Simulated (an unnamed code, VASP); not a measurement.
# Cross-check of TlNi2S2 between VASP and the unnamed code, part 2 of 2

Aim: how closely do two programs agree when they are given the same cell, functional and k mesh? Of the first pair: The two relaxations start from unlike cells of this crystal (the structure described is the unnamed code's start), so only their ends are compared.

VASP 6.6.1 and the unnamed code.

So far: The starting structure; the unnamed code: relaxation of cell and atoms, LDA.

**3. VASP: relaxation of cell and atoms, LDA**

Level of this step: LDA, no spin polarisation; plane waves and PAW (Tl_d, Ni, S) (VASP).

Its own start cell and the same functional (in two slightly different forms), mesh and smearing now go to VASP, with its own data sets.

Lines of VASP's logs that name or quote its potential files are left out.

INCAR

```
SYSTEM = TlNi2S2
PREC = Accurate
ENCUT = 600
EDIFF = 1E-07
NELM = 120
ISMEAR = 1
SIGMA = 0.25
LREAL = .FALSE.
ALGO = Normal
GGA = CA
NBANDS = 28
LASPH = .TRUE.
LORBIT = 11
LWAVE = .FALSE.
LCHARG = .FALSE.
ISIF = 3
IBRION = 2
NSW = 80
EDIFFG = -0.005
GGA_COMPAT = .FALSE.
NELMIN = 4
KPAR = 2
```

POSCAR

```
TlNi2S2
1.0
   -1.8333002603      1.8333002603      6.2125845957
    1.8333002603     -1.8333002603      6.2125845957
    1.8333002603      1.8333002603     -6.2125845957
Tl Ni S
1 2 2
Direct
    0.0000000000      0.0000000000      0.0000000000
    0.7500000000      0.2500000000      0.5000000000
    0.2500000000      0.7500000000      0.5000000000
    0.3471774843      0.3471774843      0.0000000000
    0.6528225157      0.6528225157      0.0000000000
```

KPOINTS

```
Automatic mesh
0
Gamma
12 12 12
0 0 0
```

PAW data sets: Tl_d, Ni and S (LDA family, release 64).

Run with:

```sh
$ mpirun -np 2 vasp_std
```

Numbers of over 12 decimals in the logs are rounded to 6 here.

Output:

```text
[banner, memory and clock lines left out]
running    2 mpi-ranks, on    1 nodes
 distrk:  each k-point on    1 cores,    2 groups
 distr:  one band on    1 cores,    1 groups

 POSCAR found type information on POSCAR TlNiS
 POSCAR found :  3 types and       5 ions
 LDA part: xc-table for (Slater(with rela. corr.)+CA(PZ))
 , standard interpolation
 POSCAR, INCAR and KPOINTS ok, starting setup
 FFT: planning ... GRIDC
 FFT: planning ... GRID_SOFT
 FFT: planning ... GRID
 WAVECAR not read
 entering main loop
       N       E                     dE             d eps       ncg     rms          rms(c)
DAV:   1     0.371310166396E+03    0.37131E+03   -0.22830E+04  9128   0.194E+03
DAV:   2     0.572115875763E+01   -0.36559E+03   -0.35294E+03  9200   0.417E+02
DAV:   3    -0.280129849380E+02   -0.33734E+02   -0.32669E+02 10524   0.138E+02
DAV:   4    -0.295659979874E+02   -0.15530E+01   -0.15395E+01 10344   0.269E+01
DAV:   5    -0.296285671888E+02   -0.62569E-01   -0.62509E-01 11612   0.581E+00    0.207E+01
DAV:   6    -0.319905816262E+02   -0.23620E+01   -0.45043E+01 11216   0.980E+01    0.230E+01
DAV:   7    -0.273525254145E+02    0.46381E+01   -0.16825E+01 10688   0.792E+01    0.772E+00
DAV:   8    -0.275710404837E+02   -0.21852E+00   -0.35334E+00 13720   0.157E+01    0.383E+00
DAV:   9    -0.274280397237E+02    0.14300E+00   -0.50278E-01 11520   0.104E+01    0.977E-01
DAV:  10    -0.274268252389E+02    0.12145E-02   -0.45874E-02 10424   0.116E+00    0.605E-01
DAV:  11    -0.274254318361E+02    0.13934E-02   -0.48483E-03 13140   0.793E-01    0.155E-01
DAV:  12    -0.274254376576E+02   -0.58215E-05   -0.78652E-04 12804   0.213E-01    0.787E-02
DAV:  13    -0.274254395992E+02   -0.19416E-05   -0.23473E-05 10072   0.367E-02    0.594E-02
DAV:  14    -0.274254354071E+02    0.41921E-05   -0.39569E-05 12492   0.101E-01    0.128E-02
DAV:  15    -0.274254341959E+02    0.12112E-05   -0.68220E-06 11968   0.364E-02    0.544E-03
DAV:  16    -0.274254341232E+02    0.72684E-07   -0.40507E-07 10320   0.327E-03
   1 F= -.27425434E+02 E0= -.27427237E+02  d E =-.274254E+02
 curvature:   0.00 expect dE= 0.000E+00 dE for cont linesearch  0.000E+00
 trial: gam= 0.00000 g(F)=  0.992E-07 g(S)=  0.204E-04 ort = 0.000E+00 (trialstep = 0.100E+01)
 search vector abs. value=  0.205E-04
 bond charge predicted
       N       E                     dE             d eps       ncg     rms          rms(c)
DAV:   1    -0.274257906528E+02   -0.35646E-03   -0.51577E-03 10204   0.873E-01    0.157E-01
DAV:   2    -0.274259466866E+02   -0.15603E-03   -0.48349E-03 10408   0.117E+00    0.181E-01
DAV:   3    -0.274254347486E+02    0.51194E-03   -0.18558E-03 10708   0.777E-01    0.354E-02
DAV:   4    -0.274254247897E+02    0.99589E-05   -0.15979E-04  9824   0.719E-02    0.254E-02
DAV:   5    -0.274254208685E+02    0.39212E-05   -0.19503E-05 13140   0.721E-02    0.841E-03
DAV:   6    -0.274254204221E+02    0.44641E-06   -0.44089E-06 10272   0.168E-02    0.284E-03
DAV:   7    -0.274254202807E+02    0.14139E-06   -0.22266E-07  7388   0.315E-03    0.207E-03
DAV:   8    -0.274254202230E+02    0.57651E-07   -0.56716E-07 12332   0.807E-03
   2 F= -.27425420E+02 E0= -.27427234E+02  d E =0.139002E-04
 trial-energy change:    0.000014  1 .order    0.000002   -0.000021    0.000024
 step:   0.4651(harm=  0.4651)  dis= 0.00002  next Energy=   -27.425439 (dE=-0.477E-05)
 bond charge predicted
       N       E                     dE             d eps       ncg     rms          rms(c)
DAV:   1    -0.274255372658E+02   -0.11699E-03   -0.14902E-03 10128   0.472E-01    0.838E-02
DAV:   2    -0.274255801448E+02   -0.42879E-04   -0.13606E-03 10336   0.618E-01    0.957E-02
DAV:   3    -0.274254361654E+02    0.14398E-03   -0.52154E-04 10652   0.414E-01    0.189E-02
DAV:   4    -0.274254333440E+02    0.28214E-05   -0.46166E-05  9648   0.385E-02    0.138E-02
DAV:   5    -0.274254321936E+02    0.11504E-05   -0.55878E-06 13068   0.385E-02    0.457E-03
DAV:   6    -0.274254320731E+02    0.12047E-06   -0.12864E-06 10216   0.889E-03    0.155E-03
DAV:   7    -0.274254320306E+02    0.42563E-07   -0.64701E-08  5560   0.182E-03
   3 F= -.27425432E+02 E0= -.27427240E+02  d E =0.209262E-05
 curvature:  -0.23 expect dE=-0.117E-05 dE for cont linesearch -0.971E-06
 trial: gam= 0.00000 g(F)=  0.113E-05 g(S)=  0.391E-05 ort =-0.926E-05 (trialstep = 0.893E+00)
 search vector abs. value=  0.504E-05
 reached required accuracy - stopping structural energy minimisation
```

OUTCAR, selected parts (step 3):

```text
ion  position               nearest neighbor table
   1  0.000  0.000  0.000-   4 3.21   5 3.21   5 3.21   5 3.21   5 3.21   4 3.21   4 3.21   4 3.21
                             2 3.61   3 3.61   2 3.61   3 3.61   2 3.61   2 3.61   3 3.61   3 3.61
   2  0.750  0.250  0.500-   5 2.20   4 2.20   4 2.20   5 2.20   3 2.59   3 2.59   3 2.59   3 2.59
                             1 3.61   1 3.61   1 3.61   1 3.61
   3  0.250  0.750  0.500-   5 2.20   4 2.20   4 2.20   5 2.20   2 2.59   2 2.59   2 2.59   2 2.59
                             1 3.61   1 3.61   1 3.61   1 3.61
   4  0.347  0.347  0.000-   2 2.20   3 2.20   3 2.20   2 2.20   1 3.21   1 3.21   1 3.21   1 3.21

  LATTYP: Found a body centered tetragonal cell.
 ALAT       =     3.6666005206
 C/A-ratio  =     3.3887436391

 Subroutine GETGRP returns: Found 16 space group operations
 (whereof 16 operations were pure point group operations)

The static configuration has the point symmetry D_4h.

 Found    163 irreducible k-points:

   k-points           NKPTS =    163   k-points in BZ     NKDIM =    163   number of bands    NBANDS=     28

   dimension x,y,z NGX =    54 NGY =   54 NGZ =   54
   dimension x,y,z NGXF=   108 NGYF=  108 NGZF=  108

   ENCUT  =  600.0 eV  44.10 Ry    6.64 a.u.  13.45 13.45 13.45*2*pi/ulx,y,z

   NELECT =      45.0000    total number of electrons

 k-points in reciprocal lattice and weights: Automatic mesh
   0.00000000  0.00000000  0.00000000       0.001
   0.08333333 -0.00000000  0.00000000       0.005
   0.16666667 -0.00000000  0.00000000       0.005
   0.25000000 -0.00000000  0.00000000       0.005
   0.33333333 -0.00000000  0.00000000       0.005
   0.41666667  0.00000000  0.00000000       0.005
   0.50000000 -0.00000000  0.00000000       0.002
   0.08333333  0.08333333  0.00000000       0.005
   0.16666667  0.08333333  0.00000000       0.009
[...]
-0.41666667 -0.41666667  0.41666667       0.001
   0.50000000  0.50000000  0.50000000       0.001

 average (electrostatic) potential at core
       1 -81.9170       2 -83.9346       3 -83.9346       4 -85.5011       5 -85.5011

 E-fermi :   7.5583

 k-point     1 :       0.0000    0.0000    0.0000
  band No.  band energies     occupation
    ...
     17       6.0440      2.00000
     18       6.1048      2.00000
     19       6.4128      2.00000
     20       6.4128      2.00000
     21       6.8777      2.00081
     22       8.1787     -0.00252
     23       8.1940     -0.00191
     24       8.1940     -0.00191
     25       9.6240     -0.00000
     26      12.0411     -0.00000
    ...

 k-point     2 :       0.0833   -0.0000    0.0000
  band No.  band energies     occupation
    ...
     17       5.9860      2.00000
     18       6.0619      2.00000
     19       6.2648      2.00000
     20       6.3323      2.00000
     21       6.9488      2.00304
     22       8.1380     -0.00501
     23       8.2057     -0.00154
     24       8.2110     -0.00139
     25       9.7881     -0.00000
     26      12.1514     -0.00000
    ...

 k-point     3 :       0.1667   -0.0000    0.0000
  band No.  band energies     occupation
    ...
     17       5.8272      2.00000
     18       5.9377      2.00000
     19       6.0083      2.00000
     20       6.1521      2.00000
     21       7.0984      2.02591
     22       8.0341     -0.02158
     23       8.2174     -0.00123
     24       8.2481     -0.00067
     25      10.0425     -0.00000
     26      11.1962     -0.00000
    ...

  Total       -0.0120861     -0.0120861     -0.0106143      0.0000000     -0.0000000      0.0000000
  in kB       -0.2317621     -0.2317621     -0.2035385      0.0000000     -0.0000000      0.0000000
  external PRESSURE =      -0.2223542 kB  Pullay stress =       0.0000000 kB

  energy-cutoff  :      600.00
  volume of cell :       83.55
      direct lattice vectors                 reciprocal lattice vectors
    -1.833521091  1.833521091  6.213308573     0.000000000  0.272699345  0.080472424
     1.833521091 -1.833521091  6.213308573     0.272699345  0.000000000  0.080472424
     1.833521091  1.833521091 -6.213308573     0.272699345  0.272699345  0.000000000

 POSITION                                       TOTAL-FORCE (eV/Angst)
 -----------------------------------------------------------------------------------
      0.00000      0.00000      0.00000        -0.000000     -0.000000      0.000000
     -0.00000      1.83352      3.10665        -0.000000     -0.000000      0.000000
      1.83352     -0.00000      3.10665        -0.000000     -0.000000      0.000000
      0.00000      0.00000      4.31426         0.000000      0.000000     -0.003423
      0.00000      0.00000      8.11235        -0.000000     -0.000000      0.003423
 -----------------------------------------------------------------------------------
    total drift:                               -0.000000      0.000000      0.000000

  FREE ENERGIE OF THE ION-ELECTRON SYSTEM (eV)
  ---------------------------------------------------
  free  energy   TOTEN  =       -27.4254320306 eV

  energy  without entropy=      -27.4308560062  energy(sigma->0) =      -27.42724002

 reached required accuracy - stopping structural energy minimisation

 total charge
# of ion       s       p       d       tot
------------------------------------------
    1        1.268   0.224   9.664  11.156
    2        0.463   0.590   8.510   9.563
    3        0.463   0.590   8.510   9.563
    4        1.340   2.318   0.000   3.658
    5        1.340   2.318   0.000   3.658
--------------------------------------------------
tot          4.874   6.040  26.683  37.597

[... 3 further parts left out ...]
```

This run has no spin polarisation, so a moment on Ni, if there is one, isn't seen. Its electron count is odd, so without a moment it is a metal by construction.

**4. Side by side**

Known differences besides the potentials themselves: the two LDA forms differ slightly; the data sets hold 61 valence electrons in the unnamed code (on its default PAW (the set named soft_2) files) and 45 in VASP; the cutoff is 420 eV in the unnamed code and 600 eV in VASP; VASP's log shows a relativistic correction to its local exchange, the unnamed code's none; the unnamed code adds a Pulay correction to the stress that steers its cell, VASP none. Total energies have different zeros and are not compared.

Both answers:

```
                                         quantity  unnamed  VASP  difference
                                      volume (Å³)   83.47  83.55     -0.10 %
edge a after relaxation, in the typed setting (Å)   6.733  6.733     +0.01 %
```

**5. The unnamed code: elastic constants, LDA**

Elastic constants are differences of stresses under small strains, so they test the stress and the mesh.

The structure shown comes from an earlier run, which isn't shown and may have moved the atoms alone.

input.yaml

```yaml
crystal:
  lattice:
    - [-1.8323045559, 1.8323045559, 6.2021860044]
    - [1.8323045559, -1.8323045559, 6.2021860044]
    - [1.8323045559, 1.8323045559, -6.2021860044]
  atoms:
    - { symbol: Tl, position: [0.0, 0.0, 0.0] }
    - { symbol: Ni, position: [0.75, 0.25, 0.5] }
    - { symbol: Ni, position: [0.25, 0.75, 0.5] }
    - { symbol: S, position: [0.3471127854, 0.3471127854, 0.0] }
    - { symbol: S, position: [0.6528872146, 0.6528872146, 0.0] }
kpoints:
  mp_grid: { grid: [4, 4, 4] }
hamiltonian:
  xc: lda
scf:
  occupations: { method: methfessel_paxton, width: 0.25 }
output:
  forces: true
  stress: true
  eigenvalues: true
elastic:
  mode: relaxed_ion
  stencil: two_point
  amplitude: 0.01
```

Run with:

```sh
$ dft run input.yaml --threads 4 --pin off --max-ram 16384MiB --backend cpu --events-out ev --progress --plain --runs-dir out
```

Output:

```text
[...]
Crystal: 5 atoms, lattice volume = 83.291 Å³
Basis set: ecut = 420 eV, 1633 PW (Γ)
Bands: 37, of which v1, the nominal top of the filled ones, is band 31 counted from 1 (30 counted from 0)
Symmetry: 16 space group operations
[...]
k-points: 13 of 64
[...]
1.000e-2       0.1806      -24434.3564864       2    7513   1644   relax 5 steps, max|allowed force component| 3.15e-5 eV/Å
[...]
δ    σ_12 (GPa)             F (eV)   n_scf  n_hpsi   n_pw
    -1.000e-2      -0.4449      -24434.3558039       2    5589   1640   relax 2 steps, max|allowed force component| 3.24e-7 eV/Å
     1.000e-2       0.4449      -24434.3558039       2    5617   1640   relax 3 steps, max|allowed force component| 6.89e-8 eV/Å
[key lines of the parts left out:]
SCF converged after 10 iterations
Free energy (F): -24434.356948 eV
Fermi energy:    11.695957 eV
P = ⅓ Tr σ = 0.0119 GPa (0.119 kbar)
```

The job ended after 34 s (4 threads of Arm Neoverse V2, shared host; peak memory 0.47 GiB).

**6. VASP: elastic constants, LDA**

The same cell, functional (in two slightly different forms), mesh and smearing now go to VASP, with its own data sets.

Changes to INCAR since step 3:

```diff
@@ -3,3 +3,3 @@
 ENCUT = 600
-EDIFF = 1E-07
+EDIFF = 1E-08
 NELM = 120
@@ -16,7 +16,7 @@
 ISIF = 3
-IBRION = 2
-NSW = 80
-EDIFFG = -0.005
+IBRION = 6
+NFREE = 2
+POTIM = 0.015
+NSW = 1
 GGA_COMPAT = .FALSE.
-NELMIN = 4
 KPAR = 2
```

POSCAR

```
TlNi2S2
1.0
   -1.8323045559      1.8323045559      6.2021860044
    1.8323045559     -1.8323045559      6.2021860044
    1.8323045559      1.8323045559     -6.2021860044
Tl Ni S
1 2 2
Direct
    0.0000000000      0.0000000000      0.0000000000
    0.7500000000      0.2500000000      0.5000000000
    0.2500000000      0.7500000000      0.5000000000
    0.3471384731      0.3471384731      0.0000000000
    0.6528615269      0.6528615269      0.0000000000
```

KPOINTS

```
Automatic mesh
0
Gamma
4 4 4
0 0 0
```

Run with:

```sh
$ mpirun -np 2 vasp_std
```

Output:

```text
[... set-up lines as in an earlier step ...]
 entering main loop
       N       E                     dE             d eps       ncg     rms          rms(c)
DAV:   1     0.375447120866E+03    0.37545E+03   -0.22837E+04   728   0.195E+03
DAV:   2     0.639301687872E+01   -0.36905E+03   -0.35538E+03   732   0.415E+02
DAV:   3    -0.280706798488E+02   -0.34464E+02   -0.33499E+02   812   0.139E+02
DAV:   4    -0.295576866597E+02   -0.14870E+01   -0.14763E+01   804   0.263E+01
[...]
DAV:  16    -0.274531261455E+02    0.74600E-07   -0.33760E-07   856   0.303E-03    0.232E-03
DAV:  17    -0.274531261172E+02    0.28305E-07   -0.94718E-08  1100   0.392E-03    0.109E-03
DAV:  18    -0.274531261192E+02   -0.19681E-08   -0.16547E-08   612   0.810E-04
   1 F= -.27453126E+02 E0= -.27460730E+02  d E =0.228113E-01
[... from here on, the cycles between the ionic steps are left out ...]
   2 F= -.27443371E+02 E0= -.27451782E+02  d E =0.252353E-01
  19 F= -.27452214E+02 E0= -.27459807E+02  d E =0.227783E-01
  20 F= -.27452472E+02 E0= -.27460062E+02  d E =0.227702E-01
  21 F= -.27452472E+02 E0= -.27460062E+02  d E =0.227701E-01
  22 F= -.27452163E+02 E0= -.27459766E+02  d E =0.228099E-01
  23 F= -.27452163E+02 E0= -.27459766E+02  d E =0.228102E-01
  24 F= -.27452091E+02 E0= -.27459699E+02  d E =0.228235E-01
  25 F= -.27451648E+02 E0= -.27459200E+02  d E =0.226563E-01
 Finite differences progress:
  Degree of freedom:  12/ 12
  Displacement:        2/  2
  Total:              24/ 24
```

OUTCAR, selected parts (step 6):

```text
  Total        0.2444899      0.2444899      0.2274111      0.0000000     -0.0000000      0.0000000
[...]
YZ           0.0000      0.0000      0.0000      0.0000    518.5082      0.0000
 ZX           0.0000      0.0000      0.0000      0.0000      0.0000    518.5082
 --------------------------------------------------------------------------------

[... 2 further parts left out ...]
[key lines of the parts left out:]
E-fermi :   7.5964
```

Levels, forces or a CONTCAR printed for this step are those of its last displaced cell, not of the structure at rest.

**7. Differences**

What differs besides the data sets and the points named for the pairs above, as far as they apply: the data sets hold 61 valence electrons in the unnamed code (on its default PAW (the set named soft_2) files) and 45 in VASP; VASP takes each elastic constant from one size of strain, the unnamed code from those that its log lists. Total energies have different zeros and are not compared.

Compared:

```
 quantity  unnamed  VASP  difference
C11 (GPa)   113.5  112.8     +0.67 %
C22 (GPa)   113.5  112.8     +0.67 %
C33 (GPa)    72.8   73.9     -1.49 %
C12 (GPa)    72.3   74.1     -2.45 %
C13 (GPa)    50.6   51.2     -1.17 %
C23 (GPa)    50.6   51.2     -1.17 %
C44 (GPa)    18.1   18.7     -3.30 %
C55 (GPa)    18.1   18.7     -3.30 %
C66 (GPa)    44.5   45.1     -1.34 %
```

**8. Summary of results**

* difference in volume (relaxation of cell and atoms, LDA): -0.10 %
* difference in C44 (elastic constants, LDA): -3.3 %

**Reading.** The difference in C44 is -3.3 % (elastic constants, LDA), within the 5 % picked in this series as the mark of a large difference. The data sets hold unlike numbers of valence electrons (61 in the unnamed code and 45 in VASP), so part of the differences may come from the potentials. How closely two codes agree says nothing of how well the functional describes the real material.

[Lines on the potential files, build, host, timing and source positions are cut from VASP's logs without a mark.]

[Logs are printed without paths, hosts, clocks, repeated set-up lines and the standing remarks that a program may print on its own settings, such as how far it seeks lower states.]

[Hosts, paths, dates, database ids (printed as entryN), source tags and the programs' standing remarks are cut or masked in the printed files.]

[VASP runs that did not converge can be left out without a line of their own.]
